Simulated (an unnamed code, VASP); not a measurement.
# Cross-check of SnS2 (Berndtite-2T) between VASP and the unnamed code, part 2 of 2

Wanted: the spread between two codes on one cell, functional and k mesh. The cell is taken from a series of runs on this material, whose earlier steps may have relaxed, scaled, displaced or heated it; both programs get it as it stands.

VASP 6.6.1 and the unnamed code.

So far: Set-up; VASP: zone-centre phonons, PBE with D3(BJ).

### Step 3. The unnamed code: zone-centre phonons, PBE with D3(BJ)

Level of this step: the unnamed code beside VASP: Kohn-Sham DFT, plane waves, PBE with D3(BJ) (unnamed code).

The unnamed code runs on its PAW soft_1 files.

The same cell, functional and mesh now go to the unnamed code, which takes its cutoff from its data sets.

Input file input.yaml:

```yaml
crystal:
  lattice:
    - [3.522760957, 0.0, 0.0]
    - [-1.7613804785, 3.0508004802, 0.0]
    - [0.0, 0.0, 5.9885203063]
  atoms:
    - { symbol: S, position: [0.3333333333, 0.6666666667, 0.255402183] }
    - { symbol: S, position: [0.6666666667, 0.3333333333, 0.744597817] }
    - { symbol: Sn, position: [0.0, 0.0, 0.0] }
kpoints:
  mp_grid: { grid: [12, 12, 8] }
hamiltonian:
  xc: pbe
  dispersion: d3bj
  pseudopotentials: { kind: paw, paw: { folder: soft_1 } }
scf:
  occupations: { method: fixed }
output:
  eigenvalues: true
phonons:
  method: dfpt
  dielectric: true
  rigid_motions: translations
```

Launch:

```console
$ dft run input.yaml --threads 4 --pin off --max-ram 10240MiB --backend cpu --events-out ev --progress --plain --runs-dir out
```

Numbers of over 12 decimals in the logs are rounded to 6 here.

What it wrote:

```text
Engine: dft, aarch64-unknown-linux-gnu
Pseudopotentials: kind: paw
Pseudopotential: S, paw, valence charge 6, recommended cutoff 420 eV (normal), soft_1/S.paw
Pseudopotential: Sn, paw, valence charge 14, recommended cutoff 420 eV (normal), soft_1/Sn.paw
Functional definition: PBE
  parameter kappa = 0.804
  parameter beta = 0.066725
  exchange = pbe_x(kappa = kappa, mu = beta*pi^2/3)
  correlation = pbe_c(beta = beta)
Crystal: 3 atoms, lattice volume = 64.360 Å³
Basis set: ecut = 420 eV, 1275 PW (Γ), exchange–correlation on 48×48×90 points (8 copies of the dense FFT grid, shifted against one another)
Bands: 17, of which v1, the nominal top of the filled ones, is band 13 counted from 1 (12 counted from 0)
Symmetry: 12 space group operations
k-points: 320 of 1152 (irreducible under 2 space group operations, time reversal used)
Non-local potential: S, projectors of the file, l = 0: 2, l = 1: 2, l = 2: 1
Non-local potential: Sn, projectors of the file, l = 0: 2, l = 1: 2, l = 2: 2, l = 3: 1
PAW form: soft (Blöchl's): semilocal exchange-correlation on the pseudo side does not see the compensation charge
PAW one-centre angular grid: S, 110 points (default); XC on 64 Gauss nodes
PAW one-centre angular grid: Sn, 590 points (default); XC on 64 Gauss nodes
Initial density: superposition of atomic densities (chi_scale 0.1, normalization cell, long waves kept (reshape's long-wave potential 0.10 eV rms))
Initial wavefunctions: pseudopotential atomic-orbital guess
Functional: x = pbe(κ = 0.804, μ = 0.219515), c = pbe(β = 0.066725)
SCF iter   1: F=—  HF=-7830.632699 eV  |F-HF|=—  |Δ(HF+E_count)|=         —  Δρ=3.42e-2  dr2=1.02e0  ethr=3.10e-3  ⟨swp⟩=5.0  Hψ=26974  notcnv=0  defer=621
preconditioner: auto → Resta (q_TF=auto, 2.346 Å⁻¹)  ε∞=3.1  [insulator: Δε(μ)=1.470 eV  Ē_g=16.390 eV  n_scr=22 (ndim 8)  ℏωp=23.6 eV  f_vac=0.004  ε∞_Penn≈3.1]
SCF iter   2: F=—  HF=-7830.394788 eV  |F-HF|=—  |Δ(HF+E_count)|=   2.38e-1  Δρ=1.75e-2  dr2=2.01e-1  ethr=3.10e-3  ⟨swp⟩=2.1  Hψ=8743  notcnv=0  defer=626
SCF iter   3: F=—  HF=-7830.364565 eV  |F-HF|=—  |Δ(HF+E_count)|=   3.02e-2  Δρ=3.91e-3  dr2=6.35e-3  ethr=7.74e-4  ⟨swp⟩=2.0  Hψ=7707  notcnv=0  defer=632
SCF iter   4: F=—  HF=-7830.366843 eV  |F-HF|=—  |Δ(HF+E_count)|=   2.28e-3  Δρ=9.31e-4  dr2=8.70e-4  ethr=2.44e-5  ⟨swp⟩=3.0  Hψ=10557  notcnv=0  defer=635
SCF iter   5: F=—  HF=-7830.366905 eV  |F-HF|=—  |Δ(HF+E_count)|=   6.18e-5  Δρ=2.63e-4  dr2=8.52e-5  ethr=3.35e-6  ⟨swp⟩=2.7  Hψ=10082  notcnv=0  defer=635
SCF iter   6: F=—  HF=-7830.366974 eV  |F-HF|=—  |Δ(HF+E_count)|=   6.98e-5  Δρ=1.30e-4  dr2=2.45e-5  ethr=3.28e-7  ⟨swp⟩=2.3  Hψ=8931  notcnv=0  defer=632
SCF iter   7: F=—  HF=-7830.366972 eV  |F-HF|=—  |Δ(HF+E_count)|=   1.97e-6  Δρ=3.11e-5  dr2=6.29e-7  ethr=9.44e-8  ⟨swp⟩=2.0  Hψ=7062  notcnv=0  defer=455
SCF iter   8: F=—  HF=-7830.366972 eV  |F-HF|=—  |Δ(HF+E_count)|=   6.14e-8  Δρ=5.10e-6  dr2=2.46e-8  ethr=2.42e-9  ⟨swp⟩=3.4  Hψ=11702  notcnv=0  defer=62
SCF iter   9: F=—  HF=-7830.366972 eV  |F-HF|=—  |Δ(HF+E_count)|=   6.80e-8  Δρ=1.18e-6  dr2=1.40e-9  ethr=9.45e-11  ⟨swp⟩=2.7  Hψ=9613  notcnv=0  defer=62
SCF iter  10: F=-7830.366972 eV  HF=-7830.366972 eV  |F-HF|=4.18e-11  |Δ(HF+E_count)|=   4.48e-9  Δρ=1.70e-7  dr2=2.39e-11  ethr=1.00e-12  ⟨swp⟩=9.8  Hψ=43500  notcnv=0
SCF 1 converged in 10 iterations: F = -7830.366972 eV  dr2 = 2.39e-11
  greatest PAW one-centre occupation: 0.993 electrons in one spin orbital (limit 2), on the Sn atom at site 2 (counted from 0), in its partial waves of l = 2
DFPT response loops at Γ: preconditioner auto → Resta (q_TF=auto, 2.346 Å⁻¹)  ε∞=6.8 (no band partly filled); β = 1.00, the filter's whole step (`scf.mixing.beta` (0.50) is not read by the response loops at its default; to damp them type it under 1.00, their step now; it binds the ground state too); Broyden in place of MSR1
── the response to a field inside a basis, on 12×12×8 k-points: an SCF that follows is theirs, and a resumed run solves both again ──
Bands: 14, of which v1, the nominal top of the filled ones, is band 13 counted from 1 (12 counted from 0)
k-points: 312 of 1152 (irreducible under 4 space group operations)
Initial density: handed on by an earlier stage of this run
Initial wavefunctions: pseudopotential atomic-orbital guess (no wavefunctions were taken with the density)
Eigensolver: Dense (312 Hₖ)
SCF iter   1: F=—  HF=-7830.357349 eV  |F-HF|=—  |Δ(HF+E_count)|=         —  Δρ=1.10e-4  dr2=1.32e-6  ethr=1.00e-1
preconditioner: auto → Resta (q_TF=auto, 2.346 Å⁻¹)  ε∞=4.0  [insulator: Δε(μ)=1.276 eV  Ē_g=13.702 eV  n_scr=22 (ndim 8)  ℏωp=23.6 eV  f_vac=0.018  ε∞_Penn≈4.0]
SCF iter   2: F=—  HF=-7830.357352 eV  |F-HF|=—  |Δ(HF+E_count)|=   3.36e-6  Δρ=5.88e-5  dr2=4.30e-7  ethr=5.09e-9
SCF iter   3: F=-7830.357353 eV  HF=-7830.357353 eV  |F-HF|=3.48e-9  |Δ(HF+E_count)|=   1.37e-6  Δρ=6.33e-6  dr2=1.75e-8  ethr=1.65e-9
SCF 1 converged in 3 iterations: F = -7830.357353 eV  dr2 = 1.75e-8
DFPT response loops at Γ: preconditioner auto → Resta (q_TF=auto, 2.346 Å⁻¹)  ε∞=6.9 (no band partly filled); β = 1.00, the filter's whole step (`scf.mixing.beta` (0.50) is not read by the response loops at its default; to damp them type it under 1.00, their step now; it binds the ground state too); Broyden in place of MSR1
SCF converged after 10 iterations
Free energy (F): -7830.366972 eV
Harris-Foulkes:  -7830.366972 eV  (|F-HF|=4.18e-11)
Internal energy: -7830.366972 eV  (E = F + TS)
E sigma→0 (E₀):  -7830.366972 eV
Fermi energy:    7.369712 eV
--- Per-component energies (eV) ---
  E_band       = -101.298017
  E_kinetic    = 381.898442
  E_local      = -1732.144573  (includes V_loc(G=0)·N_el)
  E_nonlocal   = 214.931983
  E_hartree    = 813.258176
  E_xc         = -303.577301
  E_vxc        = -245.795340  (∫ρ·V_xc dr)
  E_paw        = -5589.347859  (= ΣΔE_a)
  E_vpaw       = -346.705220  (= ΣTr[D̂ρ^β])
  E_aug_tail   = 0.000301  (compensation charges beyond the density's cutoff)
  E_ewald      = -1614.348725
  E_disp       = -1.037416  (pairwise vdW)
  E_smearing   = -0.000000  (= −TS)
  E_closure    = 0.000000  (closes the sum)
  Σ components = -7830.366972   (vs F -7830.366972, Δ=0.00e0)
--- Band table (eV; the first three rows and the last of 320) ---
  k-point 0: bands = [... 9 lower, 6.9065, 6.9188, 7.1830, 7.1830, 9.6463, 11.3941, 13.1225, 13.1225]
  k-point 1: bands = [... 9 lower, 6.8877, 6.8877, 7.2083, 7.2083, 9.9067, 11.4072, 13.0854, 13.0854]
  k-point 2: bands = [... 9 lower, 6.8514, 6.8514, 7.2604, 7.2604, 10.4035, 11.4377, 12.9991, 12.9991]
  k-point 319: bands = [... 9 lower, 3.5809, 4.3907, 6.3889, 6.6552, 10.1499, 12.1877, 12.8071, 14.2946]
--- Phonons (Γ-DFPT): 4 representative perturbations + reference, on 320 of 1152 k-points (Σ response iterations 12) ---
  k mesh reduced under 2 symmetry operations, with k and −k counted as one. Each operation leaves every solved perturbation unchanged. A smaller set is not considered because the run solves the response to a homogeneous field
  ASR residual: 4.437e-5 → 0.000e0 eV/Å²; symmetrization residual: 3.546e-6 eV/Å²
  pairwise dispersion correction: d3bj (s6 = 1.0, s8 = 0.7875, a1 = 0.4289, a2_bohr = 4.4407), with the weights of each atom's references fixed at the reference crystal's, and the forces and stress that the weights' published response gives there kept as a pressure on the atom's counted neighbours (hamiltonian.dispersion)
  ASR residual per site (eV/Å²): 4.44e-5 4.44e-5 3.02e-5
  Γ frequencies (cm⁻¹): 0.00 0.00 0.00 206.66 206.66 216.55 216.55 328.39 363.18
  ε∞ (high-frequency dielectric tensor):
        8.560112     0.000000     0.000000
        0.000000     8.560112    -0.000000
        0.000000    -0.000000     6.308594
  ε⁰ (static dielectric tensor: ions relaxed, cell fixed):
       17.403998     0.000000    -0.000000
        0.000000    17.403998     0.000000
       -0.000000     0.000000     6.800246
  ε⁰ − ε∞ (ionic part):
        8.843886     0.000000    -0.000000
        0.000000     8.843886     0.000000
       -0.000000     0.000000     0.491652
  softest optical mode at Γ: 206.66 cm⁻¹; the repairs (sum rule, projections) moved no ω² at Γ by more than (0.80 cm⁻¹)²
  Born effective charges Z* (e; rows j = field, columns β = displacement):
    site 0:
        -2.37607   -0.00000   -0.00000
         0.00000   -2.37607   -0.00000
         0.00000   -0.00000   -0.93957
    site 1:
        -2.37607    0.00000   -0.00000
         0.00000   -2.37607   -0.00000
         0.00000   -0.00000   -0.93957
    site 2:
         4.75215    0.00000    0.00000
         0.00000    4.75215    0.00000
        -0.00000    0.00000    1.87914
  Z* charge neutrality: 1.343e-3 e pre-enforcement
  solved inside a basis spanned on kpoints, on 12×12×8 k-points, its susceptibility summed on 16×16×8: ε∞ is read to err by 3.1e-2, Z* by 2.2e-2 e (field_mesh: kpoints solves on kpoints); Z* is corrected for what the basis lacks
  optical modes at Γ without the LO–TO term, one row a degenerate level:
      ω (cm⁻¹)  modes    IR ((D/Å)²/amu)
        206.66      2             0.0000
        216.55      2            25.0287
        328.39      1             0.0000
        363.18      1             1.9568
  optical modes at Γ + LO–TO along q̂ = [1.0000, 0.0000, 0.0000]:
      ω (cm⁻¹)  modes    IR ((D/Å)²/amu)
        206.66      2             0.0000
        216.55      1            12.5143
[...]
optical modes at Γ + LO–TO along q̂ = [0.0000, 1.0000, 0.0000]:
      ω (cm⁻¹)  modes    IR ((D/Å)²/amu)
[...]
216.55      1            12.5143
        308.77      1            12.5143
        328.39      1             0.0000
        363.18      1             1.9568
  optical modes at Γ + LO–TO along q̂ = [0.0000, 0.0000, 1.0000]:
      ω (cm⁻¹)  modes    IR ((D/Å)²/amu)
        206.66      2             0.0000
        216.55      2            25.0287
        328.39      1             0.0000
        377.06      1             1.9568
```

The job ended after 99 s (4 threads of Arm Neoverse V2, shared host; peak memory 1.8 GiB).

The column dr2 measures how far the density is from self-consistency, as an energy; F and HF (Harris–Foulkes) agree once it is small.

### Step 4. Comparison

Known differences besides the potentials themselves: fixed occupations in the unnamed code, narrow Gaussian smearing in VASP; the cutoff is 420 eV in the unnamed code and 500 eV in VASP; the unnamed code takes the dispersion share of the force constants at frozen C6 weights, VASP differentiates the full forces; VASP uses finite displacements, the unnamed code perturbation theory. Total energies have different zeros and are not compared.

Compared:

```tsv
quantity	unnamed code	VASP	difference
optical mode 1 to 2 (cm⁻¹)	206.7	205.3	+0.68 %
optical mode 3 to 4 (cm⁻¹)	216.6	214.8	+0.80 %
optical mode 5 (cm⁻¹)	328.4	328.3	+0.01 %
optical mode 6 (cm⁻¹)	363.2	363.3	-0.04 %
```

Modes are paired by rising frequency, not by their patterns, so a pair may set unlike modes beside each other; they are those without the splitting of longitudinal modes.

### Step 5. Summary of results

```
r.m.s. difference of the optical zone-centre modes, each program's sorted by frequency (zone-centre phonons, PBE with D3(BJ)) : 1.3 cm⁻¹
difference in optical mode 3 to 4 (zone-centre phonons, PBE with D3(BJ))                                                      : +0.8 %
```

What this shows: The r.m.s. difference of the optical zone-centre modes, each program's sorted by frequency is 1.3 cm⁻¹ (zone-centre phonons, PBE with D3(BJ)). Among the rows given in per cent, the largest difference of the zone-centre phonons, PBE with D3(BJ) pair is in optical mode 3 to 4, +0.8 %. How closely two codes agree says nothing of how well the functional describes the real material.

[Lines on the potential files, build, host, timing and source positions are cut from VASP's logs without a mark.]

[Logs are printed without paths, hosts, clocks, repeated set-up lines and the standing remarks that a program may print on its own settings, such as how far it seeks lower states.]

[Hosts, paths, dates, database ids (printed as entryN), source tags and the programs' standing remarks are cut or masked in the printed files.]

[VASP runs that did not converge can be left out without a line of their own.]
